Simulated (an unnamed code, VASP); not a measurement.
# Mg2Te3O8 (C2/c): VASP beside the unnamed code, part 3 of 3

Wanted: the spread between two codes on one cell, functional and k mesh. Of the first pair: The structure shown is the start of the unnamed-code relaxation below; VASP solves that cell, so the two are compared at the walk's first step.

VASP 6.6.1 and the unnamed code.

So far. Step 3 (VASP: single point, PBEsol, start cell, pair 1): The run ends at a pressure of 1.64 GPa, with forces up to 0.64 eV/Å.

### Step 6. VASP: single point, PBEsol, relaxed cell, pair 2

Level of this step: PBEsol; plane waves and PAW (Mg, Te, O) (VASP).

The same cell, functional, mesh and smearing now go to VASP, with its own data sets.

The input, INCAR:

```
SYSTEM = Mg2Te3O8
PREC = Accurate
ENCUT = 600
EDIFF = 1E-06
NELM = 120
ISMEAR = -1
SIGMA = 0.01
LREAL = .FALSE.
ALGO = Normal
GGA = PS
NBANDS = 88
LORBIT = 11
LWAVE = .FALSE.
LCHARG = .FALSE.
ISIF = 2
LASPH = .TRUE.
GGA_COMPAT = .FALSE.
EFERMI = MIDGAP
KPAR = 4
```

The input, POSCAR:

```
Mg2Te3O8
1.0
    6.2999976556     -2.6222431514     -0.0027208765
    6.2999976556      2.6222431514     -0.0027208765
   -1.7034060256      0.0000000000     11.4260540239
Mg Te O
4 6 16
Direct
    0.4222800312      0.0429775095      0.3526894707
    0.9570224905      0.5777199688      0.1473105293
    0.5777199688      0.9570224905      0.6473105293
    0.0429775095      0.4222800312      0.8526894707
    0.8370760814      0.1629239186      0.2500000000
    0.1629239186      0.8370760814      0.7500000000
    0.0523631848      0.6765372712      0.4451315505
    0.3234627288      0.9476368152      0.0548684495
    0.9476368152      0.3234627288      0.5548684495
    0.6765372712      0.0523631848      0.9451315505
    0.7439193318      0.7265287776      0.4731171518
    0.2734712224      0.2560806682      0.0268828482
    0.2560806682      0.2734712224      0.5268828482
    0.7265287776      0.7439193318      0.9731171518
    0.7486543222      0.0225687627      0.3648226200
    0.9774312373      0.2513456778      0.1351773800
    0.2513456778      0.9774312373      0.6351773800
    0.0225687627      0.7486543222      0.8648226200
    0.9816654994      0.8574212076      0.1442283837
    0.1425787924      0.0183345006      0.3557716163
    0.0183345006      0.1425787924      0.8557716163
    0.8574212076      0.9816654994      0.6442283837
    0.1565358022      0.4467913187      0.3068551641
    0.5532086813      0.8434641978      0.1931448359
    0.8434641978      0.5532086813      0.6931448359
    0.4467913187      0.1565358022      0.8068551641
```

The input, KPOINTS:

```
Automatic mesh
0
Gamma
6 6 3
0 0 0
```

Potentials, in the order of the species: Mg, Te and O (PBE family, release 64).

Run with:

```bash
$ mpirun -np 4 vasp_std
```

Log:

```text
[banner, memory and clock lines left out]
running    4 mpi-ranks, on    1 nodes
[...]
[... a notice as in an earlier step ...]

 [... a notice as in an earlier step ...]

 LDA part: xc-table for (Slater+PW92), standard interpolation
 POSCAR, INCAR and KPOINTS ok, starting setup
[...]
entering main loop
       N       E                     dE             d eps       ncg     rms          rms(c)
DAV:   1     0.101709572205E+04    0.10171E+04   -0.73887E+04  5984   0.161E+03
DAV:   2    -0.827740312026E+02   -0.10999E+04   -0.10639E+04  7472   0.320E+02
DAV:   3    -0.181929719611E+03   -0.99156E+02   -0.97913E+02  6824   0.103E+02
DAV:   4    -0.184162785630E+03   -0.22331E+01   -0.22153E+01  7176   0.154E+01
[...]
DAV:  16    -0.155038979153E+03   -0.19287E-06   -0.12461E-05  6816   0.158E-02    0.149E-01
DAV:  17    -0.155038982939E+03   -0.37859E-05   -0.13266E-05  7152   0.143E-02    0.513E-02
DAV:  18    -0.155038983870E+03   -0.93122E-06   -0.21526E-06  4792   0.641E-03
   1 F= -.15503898E+03 E0= -.15503898E+03  d E =0.000000E+00
```

From OUTCAR (step 6):

```text
  Total       -0.4739981     -0.1274070     -0.1618302      0.0000000      0.0000000      0.4534567
  in kB       -2.0117569     -0.5407448     -0.6868444      0.0000000      0.0000000      1.9245747
  external PRESSURE =      -1.0797820 kB  Pullay stress =       0.0000000 kB

 POSITION                                       TOTAL-FORCE (eV/Angst)
 -----------------------------------------------------------------------------------
      2.33035     -0.99462      4.02858         0.009826     -0.003351     -0.002538
      9.41794     -0.99462      1.67900        -0.009826     -0.003351      0.002538
      8.56624      0.99462      7.39203        -0.009826      0.003351      0.002538
      1.47865      0.99462      9.74161         0.009826      0.003351     -0.002538
      5.87415     -1.76779      2.85379        -0.000000      0.176411     -0.000000
      5.02244      1.76779      8.56682         0.000000     -0.176411     -0.000000
      3.83383      1.63674      5.08411         0.096708     -0.030526      0.105302
      7.91446      1.63674      0.62347        -0.096708     -0.030526     -0.105302
      7.06276     -1.63674      6.33650        -0.096708      0.030526     -0.105302
      2.98213     -1.63674     10.79714         0.096708      0.030526      0.105302
      8.45791     -0.04560      5.40186        -0.042383      0.026103      0.012349
      3.29038     -0.04560      0.30572         0.042383      0.026103     -0.012349
      2.43868      0.04560      6.01875         0.042383     -0.026103     -0.012349
      7.60621      0.04560     11.11489        -0.042383     -0.026103      0.012349
[...]
-----------------------------------------------------------------------------------
    total drift:                                0.000000      0.000000     -0.000000

  FREE ENERGIE OF THE ION-ELECTRON SYSTEM (eV)
  ---------------------------------------------------
  free  energy   TOTEN  =      -155.0389838701 eV

  energy  without entropy=     -155.0389838701  energy(sigma->0) =     -155.03898387

[... 1 part as in an earlier step ...]

[... 2 further parts left out ...]
[key lines of the parts left out:]
E-fermi :   5.1246
```

The run ends at a pressure of -0.11 GPa, with forces up to 0.18 eV/Å.

### Step 7. Side by side

What differs besides the data sets and the points named for the pairs above, as far as they apply: the data sets hold 232 valence electrons in the unnamed code (on its default PAW (the set named soft_2) files) and 140 in VASP; the cutoff is 420 eV in the unnamed code and 600 eV in VASP; the unnamed code's pressure holds a Pulay correction, VASP's none. Total energies have different zeros and are not compared.

Both answers:

| quantity | unnamed code | VASP | difference |
| --- | --- | --- | --- |
| pressure (GPa) | 0.01 | -0.11 | +0.12 |
| gap on the k mesh (eV) | 3.437 | 3.425 | +0.011 |

Forces on 7 of the 26 atoms, those with the largest forces and the largest differences (eV/Å; atoms numbered as in POSCAR):

| atom | unnamed code x, y, z | VASP x, y, z |
| --- | --- | --- |
| Te5 | 0.000, -0.003, 0.000 | 0.000, 0.176, 0.000 |
| Te6 | 0.000, 0.003, 0.000 | 0.000, -0.176, 0.000 |
| Te7 | -0.001, -0.005, -0.002 | 0.097, -0.031, 0.105 |
| Te8 | 0.001, -0.005, 0.002 | -0.097, -0.031, -0.105 |
| Te9 | 0.001, 0.005, 0.002 | -0.097, 0.031, -0.105 |
| Te10 | -0.001, 0.005, -0.002 | 0.097, 0.031, 0.105 |
| O19 | 0.001, 0.001, 0.004 | -0.061, -0.078, -0.058 |

The forces differ by 58 meV/Å r.m.s., where the r.m.s. force is 0.003 eV/Å in the unnamed code and 0.057 eV/Å in VASP: the atoms lie near their places of rest in the unnamed code, so a percentage would say little (all taken over all components). A gap on the mesh is an upper bound, since the band edges may lie between its points.

### Step 8. Results

| Item | Value |
| --- | --- |
| r.m.s. force difference (single point, PBEsol, start cell, pair 1) | 28 % of the r.m.s. force |
| r.m.s. force difference (single point, PBEsol, relaxed cell, pair 2) | 58 meV/Å |

**Reading.** The r.m.s. force difference is 28 % of the r.m.s. force (single point, PBEsol, start cell, pair 1), beyond the 3 % picked in this series as the mark of a large difference. The data sets hold unlike numbers of valence electrons (232 in the unnamed code and 140 in VASP), so part of the differences may come from the potentials. What causes the difference of the single point, PBEsol, start cell, pair 1 pair stays open here. What causes the difference of the single point, PBEsol, relaxed cell, pair 2 pair stays open here. Such differences can come from data sets, numerical settings and the points named under the comparisons, not from the functional's error against experiment.

[Lines on the potential files, build, host, timing and source positions are cut from VASP's logs without a mark.]

[Logs are printed without paths, hosts, clocks, repeated set-up lines and the standing remarks that a program may print on its own settings, such as how far it seeks lower states.]

[Hosts, paths, dates, database ids (printed as entryN), source tags and the programs' standing remarks are cut or masked in the printed files.]

[VASP runs that did not converge can be left out without a line of their own.]
